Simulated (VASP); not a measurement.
# PbF4 (I4/mmm) in VASP: single point with r2SCAN

Aim: the single point of PbF4 with r2SCAN.

Everything below comes from runs of VASP 6.6.1. Logs are shortened: lines on timing, memory, paths and dates and some standing lists are left out, and cuts for length are marked.

## 1. The cell of the first run

The structure is tetragonal, space group I4/mmm (No. 139). Conventional cell: a = 4.294 Å, b = 4.294 Å, c = 7.963 Å, α = 90.00°, β = 90.00°, γ = 90.00°. Within 2.6 Å of Pb (site symmetry 4/mmm) lie 6 F at 1.97 to 2.15 Å. F (site symmetry 4mm) has 1 Pb at 1.97 Å within 2.6 Å. Within 2.8 Å of F (site symmetry mmm) lie 2 Pb at 2.15 Å.

## 2. Single point, r2SCAN

The input, POSCAR:

```
PbF4
1.0
   -2.1471784736      2.1471784736      3.9816461713
    2.1471784736     -2.1471784736      3.9816461713
    2.1471784736      2.1471784736     -3.9816461713
Pb F
1 4
Direct
    0.0000000000      0.0000000000      0.0000000000
    0.7525488890      0.7525488890      0.0000000000
    0.5000000000      0.0000000000      0.5000000000
    0.0000000000      0.5000000000      0.5000000000
    0.2474511110      0.2474511110      0.0000000000
```

The input, INCAR.step1:

```
SYSTEM = PbF4
ALGO = Normal ; EDIFF = 1E-4
ENCUT = 520 ; GGA = PE
ISMEAR = -1 ; LASPH = .TRUE.
LCHARG = .FALSE. ; LREAL = .FALSE.
LWAVE = .TRUE. ; NBANDS = 29
NELM = 60 ; PREC = Accurate
SIGMA = 0.01
```

The input, INCAR.step2:

```
SYSTEM = PbF4
ALGO = Normal ; EDIFF = 1E-6
ENCUT = 520 ; ISIF = 2
ISMEAR = -1 ; ISTART = 1
LASPH = .TRUE. ; LCHARG = .FALSE.
LMIXTAU = .TRUE. ; LREAL = .FALSE.
LWAVE = .FALSE. ; METAGGA = R2SCAN
NBANDS = 29 ; NELM = 60
PREC = Accurate ; SIGMA = 0.01
```

The input, KPOINTS:

```
k-points
0
G
  9 9 9
  0 0 0
```

Potentials or basis: VASP PAW PBE potentials, release 64 (Pb_d, F).

The run is started by

```
cat potpaw_PBE.64/Pb_d/POTCAR potpaw_PBE.64/F/POTCAR > POTCAR
cp INCAR.step1 INCAR
mpirun -np 1 vasp_std > vasp.out
cp INCAR.step2 INCAR
mpirun -np 1 vasp_std > vasp.out
```

OUTCAR:

```text
SYSTEM = PbF4
   EDIFF = 1E-6
   ENCUT = 520
   ISIF = 2
   ISMEAR = -1
   ISTART = 1
   LASPH = .TRUE.
   LREAL = .FALSE.
   METAGGA = R2SCAN
   NELM = 60
   PREC = Accurate

 ion  position               nearest neighbor table
   1  0.000  0.000  0.000-   2 1.97   5 1.97   4 2.15   3 2.15   4 2.15   3 2.15
   2  0.753  0.753  0.000-   1 1.97
   3  0.500  0.000  0.500-   1 2.15   1 2.15
   4  0.000  0.500  0.500-   1 2.15   1 2.15
   5  0.247  0.247  0.000-   1 1.97

  LATTYP: Found a body centered tetragonal cell.
 ALAT       =     4.2943569472
 C/A-ratio  =     1.8543620012

  Lattice vectors:

 A1 = (  -2.1471784736,   2.1471784736,   3.9816461713)
 A2 = (   2.1471784736,  -2.1471784736,   3.9816461713)
 A3 = (   2.1471784736,   2.1471784736,  -3.9816461713)

Analysis of symmetry for initial positions (statically):
=====================================================================
 Subroutine PRICEL returns:
 Original cell was already a primitive cell.

 Routine SETGRP: Setting up the symmetry group for a
 body centered tetragonal supercell.

 Subroutine GETGRP returns: Found 16 space group operations
 (whereof 16 operations were pure point group operations)
 out of a pool of 16 trial point group operations.

The static configuration has the point symmetry D_4h.

Analysis of symmetry for dynamics (positions and initial velocities):
=====================================================================
 Subroutine PRICEL returns:
 Original cell was already a primitive cell.

 Routine SETGRP: Setting up the symmetry group for a
 body centered tetragonal supercell.

 Subroutine GETGRP returns: Found 16 space group operations
 (whereof 16 operations were pure point group operations)
 out of a pool of 16 trial point group operations.

The dynamic configuration has the point symmetry D_4h.

 Subroutine INISYM returns: Found 16 space group operations
 (whereof 16 operations are pure point group operations),
 and found     1 'primitive' translations

----------------------------------------------------------------------------------------

                                     Primitive cell

  volume of cell :      73.4275

  direct lattice vectors                    reciprocal lattice vectors
    -2.147178474  2.147178474  3.981646171     0.000000000  0.232863735  0.125576201
     2.147178474 -2.147178474  3.981646171     0.232863735  0.000000000  0.125576201
     2.147178474  2.147178474 -3.981646171     0.232863735  0.232863735  0.000000000

  length of vectors
     5.007420197  5.007420197  5.007420197     0.264565496  0.264565496  0.329319053

  position of ions in fractional coordinates (direct lattice)
     0.000000000  0.000000000  0.000000000
     0.752548889  0.752548889  0.000000000
     0.500000000  0.000000000  0.500000000
     0.000000000  0.500000000  0.500000000
     0.247451111  0.247451111  0.000000000

  ion indices of the primitive-cell ions
   primitive index   ion index
                 1           1
                 2           2
                 3           3
                 4           4
                 5           5

----------------------------------------------------------------------------------------

 KPOINTS: k-points

Automatic generation of k-mesh.
 Grid dimensions read from file:
 generate k-points for:    9    9    9

 Generating k-lattice:

  Cartesian coordinates                     Fractional coordinates (reciprocal lattice)
     0.000000000  0.025873748  0.013952911     0.111111111  0.000000000 -0.000000000
     0.025873748  0.000000000  0.013952911     0.000000000  0.111111111 -0.000000000
     0.025873748  0.025873748  0.000000000     0.000000000  0.000000000  0.111111111

  Length of vectors
     0.029396166  0.029396166  0.036591006

  Shift w.r.t. Gamma in fractional coordinates (k-lattice)
     0.000000000  0.000000000  0.000000000

 Subroutine IBZKPT returns following result:
 ===========================================

 Found     75 irreducible k-points:

 Following reciprocal coordinates:
            Coordinates               Weight
  0.000000  0.000000  0.000000      1.000000
  0.111111 -0.000000  0.000000      8.000000
  0.222222 -0.000000  0.000000      8.000000
  0.333333  0.000000 -0.000000      8.000000
  0.444444 -0.000000  0.000000      8.000000
  0.111111  0.111111  0.000000      8.000000
[... 16 lines left out ...]
 -0.333333  0.333333  0.000000      4.000000
  0.444444  0.444444  0.000000      8.000000
 [... further k-points ...]
   k-points           NKPTS =     75   k-points in BZ     NKDIM =     75   number of bands    NBANDS=     29
   number of dos      NEDOS =    301   number of ions     NIONS =      5
   total plane-waves  NPLWV =  64000
   dimension x,y,z NGX =    40 NGY =   40 NGZ =   40
   dimension x,y,z NGXF=    80 NGYF=   80 NGZF=   80
   ions per type =               1   4
   NGX,Y,Z   is equivalent  to a cutoff of  13.28, 13.28, 13.28 a.u.
   NGXF,Y,Z  is equivalent  to a cutoff of  26.56, 26.56, 26.56 a.u.
 SYSTEM =  PbF4
   PREC   = accura    normal or accurate (medium, high low for compatibility)
   ISTART =      1    job   : 0-new  1-cont  2-samecut
   ICHARG =      0    charge: 1-file 2-atom 10-const
   ISPIN  =      1    spin polarized calculation?
   LNONCOLLINEAR =      F non collinear calculations
   LSORBIT =      F    spin-orbit coupling
   LASPH  =      T    aspherical Exc in radial PAW
   ENCUT  =  520.0 eV  38.22 Ry    6.18 a.u.   9.31  9.31  9.31*2*pi/ulx,y,z
   NELM   =     60;   NELMIN=  2; NELMDL=  0     # of ELM steps
   EDIFF  = 0.1E-05   stopping-criterion for ELM
   LREAL  =      F    real-space projection
   EDIFFG = 0.1E-04   stopping-criterion for IOM
   NSW    =      0    number of steps for IOM
   IBRION =     -1    ionic relax: 0-MD 1-quasi-New 2-CG
   NFREE  =      0    steps in history (QN), initial steepest desc. (CG)
   ISIF   =      2    stress and relaxation
   ISYM   =      2    0-nonsym 1-usesym 2-fastsym
   POTIM  = 0.5000    time-step for ionic-motion
   TEBEG  =    0.0;   TEEND  =   0.0 temperature during run
   PSTRESS=    0.0 pullay stress
   NELECT =      42.0000    total number of electrons
   NUPDOWN=      -1.0000    fix difference up-down
   EMIN   =  10.00;   EMAX   =-10.00  energy-range for DOS
   EFERMI =   0.00;   METHOD = LEGACY
   ISMEAR =    -1;   SIGMA  =   0.01  broadening in eV -4-tet -1-fermi 0-gaus
   EFERMI_NEDOS =   21; number of points for ismear=-14 and -15
   IALGO  =     38    algorithm
   IMIX   =      4    mixing-type and parameters
     AMIX     =   0.40;   BMIX     =  1.00
     AMIX_MAG =   1.60;   BMIX_MAG =  1.00
  volume/ion in A,a.u.               =      14.69        99.10
  Fermi-wavevector in a.u.,A,eV,Ry     =   1.358955  2.568052 25.126662  1.846758
  Thomas-Fermi vector in A             =   2.485744
   LORBIT       =      0    0 simple, 1 ext, 2 COOP (PROOUT), +10 PAW based schemes
   METAGGA = R2SCAN    functional components
   LHFCALC =     F    Hartree Fock is set to
   AEXX    =    0.0000 exact exchange contribution
   IVDW    =     0    specifies the selected vdW correction
   LEPSILON=     F    determine dielectric tensor
   LRPA    =     F    only Hartree local field effects (RPA)
 non-spin polarized calculation
  energy-cutoff  :      520.00
  volume of cell :       73.43
 maximum number of plane-waves:      1993
 NGX is ok and might be reduce to    40
   NGX = 19   NGY = 19   NGZ = 19

 number of electron      42.0000011 magnetization

 Free energy of the ion-electron system (eV)
  ---------------------------------------------------
  ext. energy  EPLUGINS =         0.00000000
  ---------------------------------------------------
  free energy    TOTEN  =       -78.72167289 eV

  energy without entropy =      -78.72167289  energy(sigma->0) =      -78.72167289

 E-fermi :  -1.5742     XC(G=0):  -9.8750

 val. band max:       -1.8607077639   @ k =   0.4444   0.4444   0.0000
 cond. band min:       0.8260650935   @ k =   0.0000   0.0000   0.0000
 fundamental gap:      2.6867728574
 Fermi energy:        -1.5742284278

 k-point     1 :       0.0000    0.0000    0.0000
  band No.  band energies     occupation
      1     -23.8472      2.00000
      2     -23.5914      2.00000
      3     -23.3726      2.00000
      4     -22.7246      2.00000
      5     -16.0494      2.00000
      6     -16.0248      2.00000
[... 21 lines left out ...]
     28      14.8829      0.00000
     29      15.7954      0.00000

 k-point     2 :       0.1111   -0.0000    0.0000
  band No.  band energies     occupation
      1     -23.8209      2.00000
      2     -23.5779      2.00000
      3     -23.3688      2.00000
      4     -22.7340      2.00000
      5     -16.0531      2.00000
      6     -16.0279      2.00000
[... 21 lines left out ...]
     28      14.7205      0.00000
     29      15.7894      0.00000

 k-point     3 :       0.2222   -0.0000    0.0000
  band No.  band energies     occupation
      1     -23.7598      2.00000
      2     -23.5364      2.00000
      3     -23.3567      2.00000
      4     -22.7589      2.00000
      5     -16.0623      2.00000
      6     -16.0360      2.00000
[... 21 lines left out ...]
     28      14.6941      0.00000
     29      15.7769      0.00000

 k-point     4 :       0.3333    0.0000   -0.0000
  band No.  band energies     occupation
      1     -23.7060      2.00000
      2     -23.4677      2.00000
      3     -23.3424      2.00000
      4     -22.7894      2.00000
      5     -16.0727      2.00000
      6     -16.0492      2.00000
[... 21 lines left out ...]
     28      14.9562      0.00000
     29      15.7682      0.00000

 k-point     5 :       0.4444   -0.0000    0.0000
  band No.  band energies     occupation
      1     -23.6812      2.00000
      2     -23.3935      2.00000
      3     -23.3480      2.00000
      4     -22.8099      2.00000
      5     -16.2234      2.00000
      6     -16.0795      2.00000
[... 21 lines left out ...]
     28      15.3473      0.00000
     29      15.7651      0.00000
[... 510 lines left out ...]
     28      14.6973      0.00000
     29      15.6189      0.00000

 k-point    22 :      -0.4444    0.3333   -0.0000
  band No.  band energies     occupation
      1     -23.4702      2.00000
      2     -23.3890      2.00000
      3     -23.3213      2.00000
      4     -22.8133      2.00000
      5     -16.4239      2.00000
      6     -16.1056      2.00000
[... 21 lines left out ...]
     28      14.4128      0.00000
     29      15.6546      0.00000

 k-point    23 :      -0.3333    0.3333    0.0000
  band No.  band energies     occupation
      1     -23.5312      2.00000
      2     -23.4118      2.00000
      3     -23.3274      2.00000
      4     -22.7970      2.00000
      5     -16.2854      2.00000
      6     -16.0982      2.00000
[... 21 lines left out ...]
     28      14.2504      0.00000
     29      15.5666      0.00000

 k-point    24 :       0.4444    0.4444    0.0000
  band No.  band energies     occupation
      1     -23.3742      2.00000
      2     -23.3621      2.00000
      3     -23.3589      2.00000
      4     -22.8240      2.00000
      5     -16.5341      2.00000
      6     -16.1137      2.00000
[... 21 lines left out ...]
     28      14.9961      0.00000
     29      15.4803      0.00000

 [... further k-points ...]

------------------------ aborting loop because EDIFF is reached ----------------------------------------

  FORCE on cell =-STRESS in cart. coord.  units (eV):
  Direction    XX          YY          ZZ          XY          YZ          ZX
  --------------------------------------------------------------------------------------
  -------------------------------------------------------------------------------------
  Total        0.1526394      0.1526394      0.6358465      0.0000000      0.0000000      0.0000000
  in kB        3.3305684      3.3305684     13.8740714      0.0000000      0.0000000      0.0000000
  external PRESSURE =       6.8450694 kB  Pullay stress =       0.0000000 kB

 VOLUME and BASIS-vectors are now :
 -----------------------------------------------------------------------------
  energy-cutoff  :      520.00
  volume of cell :       73.43
      direct lattice vectors                 reciprocal lattice vectors
    -2.147178474  2.147178474  3.981646171     0.000000000  0.232863735  0.125576201
     2.147178474 -2.147178474  3.981646171     0.232863735  0.000000000  0.125576201
     2.147178474  2.147178474 -3.981646171     0.232863735  0.232863735  0.000000000

 POSITION                                       TOTAL-FORCE (eV/Angst)
 -----------------------------------------------------------------------------------
      0.00000      0.00000      0.00000        -0.000000     -0.000000     -0.000000
      0.00000      0.00000      5.99277         0.000000      0.000000     -0.210941
      0.00000      2.14718      0.00000        -0.000000     -0.000000     -0.000000
      2.14718      0.00000      0.00000        -0.000000     -0.000000     -0.000000
      0.00000      0.00000      1.97053         0.000000      0.000000      0.210941
 -----------------------------------------------------------------------------------
    total drift:                                0.000000      0.000000      0.000000

  FREE ENERGIE OF THE ION-ELECTRON SYSTEM (eV)
  ---------------------------------------------------
  free  energy   TOTEN  =       -78.7216728905 eV

  energy  without entropy=      -78.7216728905  energy(sigma->0) =      -78.72167289
```

It took 10 min on 1 thread of Intel Xeon Platinum 8375C at 2.90GHz (Ice Lake), shared host; peak memory 0.34 GiB.

What came out:

```
Free energy            : -78.7217 eV
Pressure               : 0.7 GPa
Largest force          : 0.211 eV/Å
Band gap on the k mesh : 2.69 eV (least direct gap 2.88 eV)
```

Forces in eV/Å, atoms in the order of the input:
```
Pb   0.000  0.000  0.000
F    0.000  0.000 -0.211
F    0.000  0.000  0.000
F    0.000  0.000  0.000
F    0.000  0.000  0.211
```

Stress tensor (GPa, compression positive):
```
0.33 0.00 0.00
0.00 0.33 0.00
0.00 0.00 1.39
```

Caveat: the PAW data sets were made with another functional, which shifts forces and pressure a little; spin-orbit coupling is left out, which moves the levels of the heavy elements; an odd mesh through Γ misses points on the zone boundary, where band edges can lie.
